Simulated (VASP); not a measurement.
# MgAu (Pm-3m) in VASP: a series of runs, part 2 of 2

VASP 6.6.1. Earlier steps stand in the parts before.

### Step 4. Single point, r2SCAN

This run uses another cell than the first one, of 17.86 Å³/atom.

POSCAR reads:

```
MgAu
1.0
    3.2932833500      0.0000000000      0.0000000000
    0.0000000000      3.2932833500      0.0000000000
    0.0000000000      0.0000000000      3.2932833500
Mg Au
1 1
Direct
    0.5000000000      0.5000000000      0.5000000000
    0.0000000000      0.0000000000      0.0000000000
```

INCAR.step1 reads:

```
SYSTEM = MgAu
ALGO = Normal
EDIFF = 1E-5
ENCUT = 660
GGA = PE
GGA_COMPAT = .False.
ISMEAR = -1
LASPH = .True.
LCHARG = .False.
LREAL = .False.
LWAVE = .True.
NBANDS = 14
NELM = 120
PREC = Accurate
SIGMA = 0.1
```

INCAR.step2 reads:

```
SYSTEM = MgAu
ALGO = Normal
EDIFF = 1E-6
ENCUT = 660
GGA_COMPAT = .False.
ISIF = 2
ISMEAR = -1
ISTART = 1
LASPH = .True.
LCHARG = .False.
LMIXTAU = .True.
LREAL = .False.
LWAVE = .False.
METAGGA = R2SCAN
NBANDS = 14
NELM = 120
PREC = Accurate
SIGMA = 0.1
```

KPOINTS reads:

```
k-points
0
Gamma
  10 10 10
  0 0 0
```

Potentials or basis: VASP PAW PBE potentials, release 64 (Mg, Au).

The run is started by

```console
> cat potpaw_PBE.64/Mg/POTCAR potpaw_PBE.64/Au/POTCAR > POTCAR
> cp INCAR.step1 INCAR
> mpirun -np 1 vasp_std > vasp.out
> cp INCAR.step2 INCAR
> mpirun -np 1 vasp_std > vasp.out
```

OUTCAR:

```text
SYSTEM = MgAu
   EDIFF = 1E-6
   ENCUT = 660
   ISIF = 2
   ISMEAR = -1
   ISTART = 1
   LASPH = .True.
   LREAL = .False.
   METAGGA = R2SCAN
   NELM = 120
   PREC = Accurate

 ion  position               nearest neighbor table
   1  0.500  0.500  0.500-   2 2.85   2 2.85   2 2.85   2 2.85   2 2.85   2 2.85   2 2.85   2 2.85

   2  0.000  0.000  0.000-   1 2.85   1 2.85   1 2.85   1 2.85   1 2.85   1 2.85   1 2.85   1 2.85

  LATTYP: Found a simple cubic cell.
 ALAT       =     3.2932833500

  Lattice vectors:

 A1 = (   3.2932833500,   0.0000000000,   0.0000000000)
 A2 = (   0.0000000000,   3.2932833500,   0.0000000000)
 A3 = (   0.0000000000,   0.0000000000,   3.2932833500)

Analysis of symmetry for initial positions (statically):
=====================================================================
 Subroutine PRICEL returns:
 Original cell was already a primitive cell.

 Routine SETGRP: Setting up the symmetry group for a
 simple cubic supercell.

 Subroutine GETGRP returns: Found 48 space group operations
 (whereof 48 operations were pure point group operations)
 out of a pool of 48 trial point group operations.

The static configuration has the point symmetry O_h .

Analysis of symmetry for dynamics (positions and initial velocities):
=====================================================================
 Subroutine PRICEL returns:
 Original cell was already a primitive cell.

 Routine SETGRP: Setting up the symmetry group for a
 simple cubic supercell.

 Subroutine GETGRP returns: Found 48 space group operations
 (whereof 48 operations were pure point group operations)
 out of a pool of 48 trial point group operations.

The dynamic configuration has the point symmetry O_h .

 Subroutine INISYM returns: Found 48 space group operations
 (whereof 48 operations are pure point group operations),
 and found     1 'primitive' translations

----------------------------------------------------------------------------------------

                                     Primitive cell
[... 121 lines left out ...]
   LRPA    =     F    only Hartree local field effects (RPA)
 non-spin polarized calculation
  energy-cutoff  :      660.00
  volume of cell :       35.72
 maximum number of plane-waves:      1406
 NGX is ok and might be reduce to    28
   NGX = 13   NGY = 13   NGZ = 13

 number of electron      13.0000000 magnetization

 Free energy of the ion-electron system (eV)
  ---------------------------------------------------
  ext. energy  EPLUGINS =         0.00000000
  ---------------------------------------------------
  free energy    TOTEN  =       -56.00455018 eV

  energy without entropy =      -55.99150509  energy(sigma->0) =      -55.99802763

 E-fermi :   6.4477     XC(G=0): -11.6735

 val. band max:        6.4260645535   @ k =   0.5000   0.5000   0.3000
 cond. band min:       6.5350576947   @ k =   0.3000   0.0000   0.0000
 fundamental gap:      0.1089931412
 Fermi energy:         6.4476532551

 k-point     1 :       0.0000    0.0000    0.0000
  band No.  band energies     occupation
      1      -2.9055      2.00000
      2       0.5049      2.00000
      3       0.5049      2.00000
      4       2.2472      2.00000
      5       2.2472      2.00000
      6       2.2472      2.00000
      7      12.1346      0.00000
      8      12.1346      0.00000
      9      12.1346      0.00000
     10      15.7136      0.00000
     11      15.7136      0.00000
     12      17.2204      0.00000
     13      24.7006      0.00000
     14      24.7006      0.00000
[... 377 lines left out ...]
      1      -1.2686      2.00000
      2       0.8143      2.00000
      3       1.1369      2.00000
      4       1.6792      2.00000
      5       1.8077      2.00000
      6       2.1561      2.00000
      7       6.8889      0.02397
      8      12.4959      0.00000
      9      12.5332      0.00000
     10      15.9395      0.00000
     11      18.8738      0.00000
     12      19.3100      0.00000
     13      20.5391      0.00000
     14      22.7804      0.00000

 [... further k-points ...]

------------------------ aborting loop because EDIFF is reached ----------------------------------------

  FORCE on cell =-STRESS in cart. coord.  units (eV):
  Direction    XX          YY          ZZ          XY          YZ          ZX
  --------------------------------------------------------------------------------------
  -------------------------------------------------------------------------------------
  Total       -0.4985754     -0.4985754     -0.4985754      0.0000000      0.0000000      0.0000000
  in kB      -22.3642411    -22.3642411    -22.3642411      0.0000000      0.0000000      0.0000000
  external PRESSURE =     -22.3642411 kB  Pullay stress =       0.0000000 kB

 VOLUME and BASIS-vectors are now :
 -----------------------------------------------------------------------------
  energy-cutoff  :      660.00
  volume of cell :       35.72
      direct lattice vectors                 reciprocal lattice vectors
     3.293283350  0.000000000  0.000000000     0.303648333  0.000000000  0.000000000
     0.000000000  3.293283350  0.000000000     0.000000000  0.303648333  0.000000000
     0.000000000  0.000000000  3.293283350     0.000000000  0.000000000  0.303648333

 POSITION                                       TOTAL-FORCE (eV/Angst)
 -----------------------------------------------------------------------------------
      1.64664      1.64664      1.64664         0.000000      0.000000      0.000000
      0.00000      0.00000      0.00000         0.000000      0.000000      0.000000
 -----------------------------------------------------------------------------------
    total drift:                                0.000000     -0.000000     -0.000000

  FREE ENERGIE OF THE ION-ELECTRON SYSTEM (eV)
  ---------------------------------------------------
  free  energy   TOTEN  =       -56.0045501790 eV

  energy  without entropy=      -55.9915050871  energy(sigma->0) =      -55.99802763
```

OUTCAR.step1:

```text
SYSTEM = MgAu
   EDIFF = 1E-5
   ENCUT = 660
   GGA = PE
   ISMEAR = -1
   LASPH = .True.
   LREAL = .False.
[... 629 lines left out ...]
      1.64664      1.64664      1.64664         0.000000      0.000000      0.000000
      0.00000      0.00000      0.00000         0.000000      0.000000      0.000000
 -----------------------------------------------------------------------------------
    total drift:                               -0.000000     -0.000000     -0.000000

  FREE ENERGIE OF THE ION-ELECTRON SYSTEM (eV)
  ---------------------------------------------------
  free  energy   TOTEN  =        -5.9738109732 eV

  energy  without entropy=       -5.9588545880  energy(sigma->0) =       -5.96633278
```

OSZICAR.step1:

```text
N       E                     dE             d eps       ncg     rms          rms(c)
DAV:   1     0.627355190745E+02    0.62736E+02   -0.64880E+03  1576   0.943E+02
DAV:   2    -0.518792244847E+01   -0.67923E+02   -0.62031E+02  1826   0.183E+02
DAV:   3    -0.650402507409E+01   -0.13161E+01   -0.13129E+01  2024   0.247E+01
DAV:   4    -0.650940254279E+01   -0.53775E-02   -0.53772E-02  1844   0.187E+00
DAV:   5    -0.650945371777E+01   -0.51175E-04   -0.51176E-04  2048   0.190E-01    0.531E+00
DAV:   6    -0.600766540203E+01    0.50179E+00   -0.21323E+00  1796   0.113E+01    0.270E+00
DAV:   7    -0.598609872007E+01    0.21567E-01   -0.21545E-02  1778   0.130E+00    0.152E+00
DAV:   8    -0.597380091716E+01    0.12298E-01   -0.65556E-03  1796   0.575E-01    0.100E-01
DAV:   9    -0.597380849631E+01   -0.75791E-05   -0.16977E-04  1958   0.866E-02    0.477E-02
DAV:  10    -0.597381097324E+01   -0.24769E-05   -0.81414E-06  1420   0.277E-02
   1 F= -.59738110E+01 E0= -.59663328E+01  d E =-.149564E-01
```

Run time: 2 min. Hardware: 1 thread of Oxide Virtual Turin-like, shared host; peak memory 0.16 GiB.

Results:

```yaml
Free_energy: -56.0046 eV
Pressure: -2.2 GPa
Band_gap_on_the_k_mesh: zero (an odd number of electrons rules out a gap without spin polarisation)
```

Caveat: the PAW data sets were made with another functional, which shifts forces and pressure a little; spin-orbit coupling is left out, which moves the levels of the heavy elements.

### Step 5. Single point, r2SCAN

This run uses another cell than the first one, of 18.21 Å³/atom.

POSCAR reads:

```
MgAu
1.0
    3.3146689100      0.0000000000      0.0000000000
    0.0000000000      3.3146689100      0.0000000000
    0.0000000000      0.0000000000      3.3146689100
Mg Au
1 1
Direct
    0.5000000000      0.5000000000      0.5000000000
    0.0000000000      0.0000000000      0.0000000000
```

INCAR.step1 reads:

```
SYSTEM = MgAu
  PREC = Accurate
  ENCUT = 660
  ISMEAR = -1
  SIGMA = 0.1
  LREAL = .False.
  LASPH = .True.
  NELM = 120
  NBANDS = 14
  GGA = PE
  ALGO = Normal
  EDIFF = 1E-5
  LWAVE = .True.
  LCHARG = .False.
  GGA_COMPAT = .False.
```

INCAR.step2 reads:

```
SYSTEM = MgAu
  PREC = Accurate
  ENCUT = 660
  EDIFF = 1E-6
  ISMEAR = -1
  SIGMA = 0.1
  LREAL = .False.
  LASPH = .True.
  NELM = 120
  ALGO = Normal
  ISIF = 2
  LWAVE = .False.
  LCHARG = .True.
  METAGGA = R2SCAN
  LMIXTAU = .True.
  LELF = .True.
  LVHAR = .True.
  NBANDS = 14
  ISTART = 1
  GGA_COMPAT = .False.
```

KPOINTS reads:

```
regular mesh
0
Gamma
  10 10 10
  0 0 0
```

Potentials or basis: VASP PAW PBE potentials, release 64 (Mg, Au).

The run is started by

```console
> cat potpaw_PBE.64/Mg/POTCAR potpaw_PBE.64/Au/POTCAR > POTCAR
> cp INCAR.step1 INCAR
> mpirun -np 1 vasp_std > vasp.out
> cp INCAR.step2 INCAR
> mpirun -np 1 vasp_std > vasp.out
```

OUTCAR:

```text
SYSTEM = MgAu
   PREC = Accurate
   ENCUT = 660
   EDIFF = 1E-6
   ISMEAR = -1
   LREAL = .False.
   LASPH = .True.
   NELM = 120
   ISIF = 2
   METAGGA = R2SCAN
   ISTART = 1

 ion  position               nearest neighbor table
   1  0.500  0.500  0.500-   2 2.87   2 2.87   2 2.87   2 2.87   2 2.87   2 2.87   2 2.87   2 2.87

   2  0.000  0.000  0.000-   1 2.87   1 2.87   1 2.87   1 2.87   1 2.87   1 2.87   1 2.87   1 2.87

  LATTYP: Found a simple cubic cell.
 ALAT       =     3.3146689100

[... 596 lines left out ...]

------------------------ aborting loop because EDIFF is reached ----------------------------------------

  FORCE on cell =-STRESS in cart. coord.  units (eV):
  Direction    XX          YY          ZZ          XY          YZ          ZX
  --------------------------------------------------------------------------------------
  -------------------------------------------------------------------------------------
  Total       -0.8581150     -0.8581150     -0.8581150      0.0000000      0.0000000     -0.0000000
  in kB      -37.7516215    -37.7516215    -37.7516215      0.0000000      0.0000000     -0.0000000
  external PRESSURE =     -37.7516215 kB  Pullay stress =       0.0000000 kB

 VOLUME and BASIS-vectors are now :
 -----------------------------------------------------------------------------
  energy-cutoff  :      660.00
  volume of cell :       36.42
      direct lattice vectors                 reciprocal lattice vectors
     3.314668910  0.000000000  0.000000000     0.301689257  0.000000000  0.000000000
     0.000000000  3.314668910  0.000000000     0.000000000  0.301689257  0.000000000
     0.000000000  0.000000000  3.314668910     0.000000000  0.000000000  0.301689257

 POSITION                                       TOTAL-FORCE (eV/Angst)
 -----------------------------------------------------------------------------------
      1.65733      1.65733      1.65733         0.000000      0.000000      0.000000
      0.00000      0.00000      0.00000         0.000000      0.000000      0.000000
 -----------------------------------------------------------------------------------
    total drift:                                0.000000     -0.000000     -0.000000

  FREE ENERGIE OF THE ION-ELECTRON SYSTEM (eV)
  ---------------------------------------------------
  free  energy   TOTEN  =       -55.9913309919 eV

  energy  without entropy=      -55.9778353651  energy(sigma->0) =      -55.98458318
```

OUTCAR.step1:

```text
SYSTEM = MgAu
   PREC = Accurate
   ENCUT = 660
   ISMEAR = -1
   LREAL = .False.
   LASPH = .True.
[... 630 lines left out ...]
      1.65733      1.65733      1.65733         0.000000      0.000000      0.000000
      0.00000      0.00000      0.00000         0.000000      0.000000      0.000000
 -----------------------------------------------------------------------------------
    total drift:                               -0.000000     -0.000000     -0.000000

  FREE ENERGIE OF THE ION-ELECTRON SYSTEM (eV)
  ---------------------------------------------------
  free  energy   TOTEN  =        -5.9728177771 eV

  energy  without entropy=       -5.9572502000  energy(sigma->0) =       -5.96503399
```

OSZICAR.step1:

```text
N       E                     dE             d eps       ncg     rms          rms(c)
DAV:   1     0.606285703845E+02    0.60629E+02   -0.65146E+03  1584   0.947E+02
DAV:   2    -0.518395527456E+01   -0.65813E+02   -0.59911E+02  1868   0.180E+02
DAV:   3    -0.648603841617E+01   -0.13021E+01   -0.12987E+01  1988   0.242E+01
DAV:   4    -0.649119996954E+01   -0.51616E-02   -0.51613E-02  1886   0.180E+00
DAV:   5    -0.649124885423E+01   -0.48885E-04   -0.48885E-04  2036   0.183E-01    0.515E+00
DAV:   6    -0.600661771733E+01    0.48463E+00   -0.20855E+00  1748   0.111E+01    0.263E+00
DAV:   7    -0.598507402133E+01    0.21544E-01   -0.21678E-02  1778   0.130E+00    0.148E+00
DAV:   8    -0.597280896265E+01    0.12265E-01   -0.70388E-03  1796   0.592E-01    0.104E-01
DAV:   9    -0.597281547398E+01   -0.65113E-05   -0.18369E-04  1976   0.897E-02    0.508E-02
DAV:  10    -0.597281777713E+01   -0.23031E-05   -0.89253E-06  1444   0.291E-02
   1 F= -.59728178E+01 E0= -.59650340E+01  d E =-.155676E-01
```

It took 2 min on 1 thread of Oxide Virtual Turin-like, shared host; peak memory 0.17 GiB.

What came out:

- Free energy: -55.9913 eV
- Pressure: -3.8 GPa
- Band gap on the k mesh: zero (an odd number of electrons rules out a gap without spin polarisation)

Caveat: the cell stands under tension; the PAW data sets were made with another functional, which shifts forces and pressure a little; spin-orbit coupling is left out, which moves the levels of the heavy elements.

### Step 6. Overview

```tsv
cell	gap on the mesh (eV)	pressure (GPa)
a = 3.272 Å, 2 atoms	none	-0.5
a = 3.293 Å, 2 atoms	none	-2.2
a = 3.315 Å, 2 atoms	none	-3.8
```

Alike in all rows: task single point; level r2SCAN; potentials or basis VASP PAW PBE potentials, release 64 (Mg, Au); no spin polarisation; k mesh 10 × 10 × 10; cutoff (eV) 660; smearing fermi-dirac 0.1 eV.

Caveats: the PAW data sets were made with another functional, which shifts forces and pressure a little; spin-orbit coupling is left out, which moves the levels of the heavy elements; the cell stands under tension (at least some runs).

Absolute energies hang on the potentials; compare differences alone.

The gap in the log of VASP goes by the Fermi energy; the results here count the filled bands.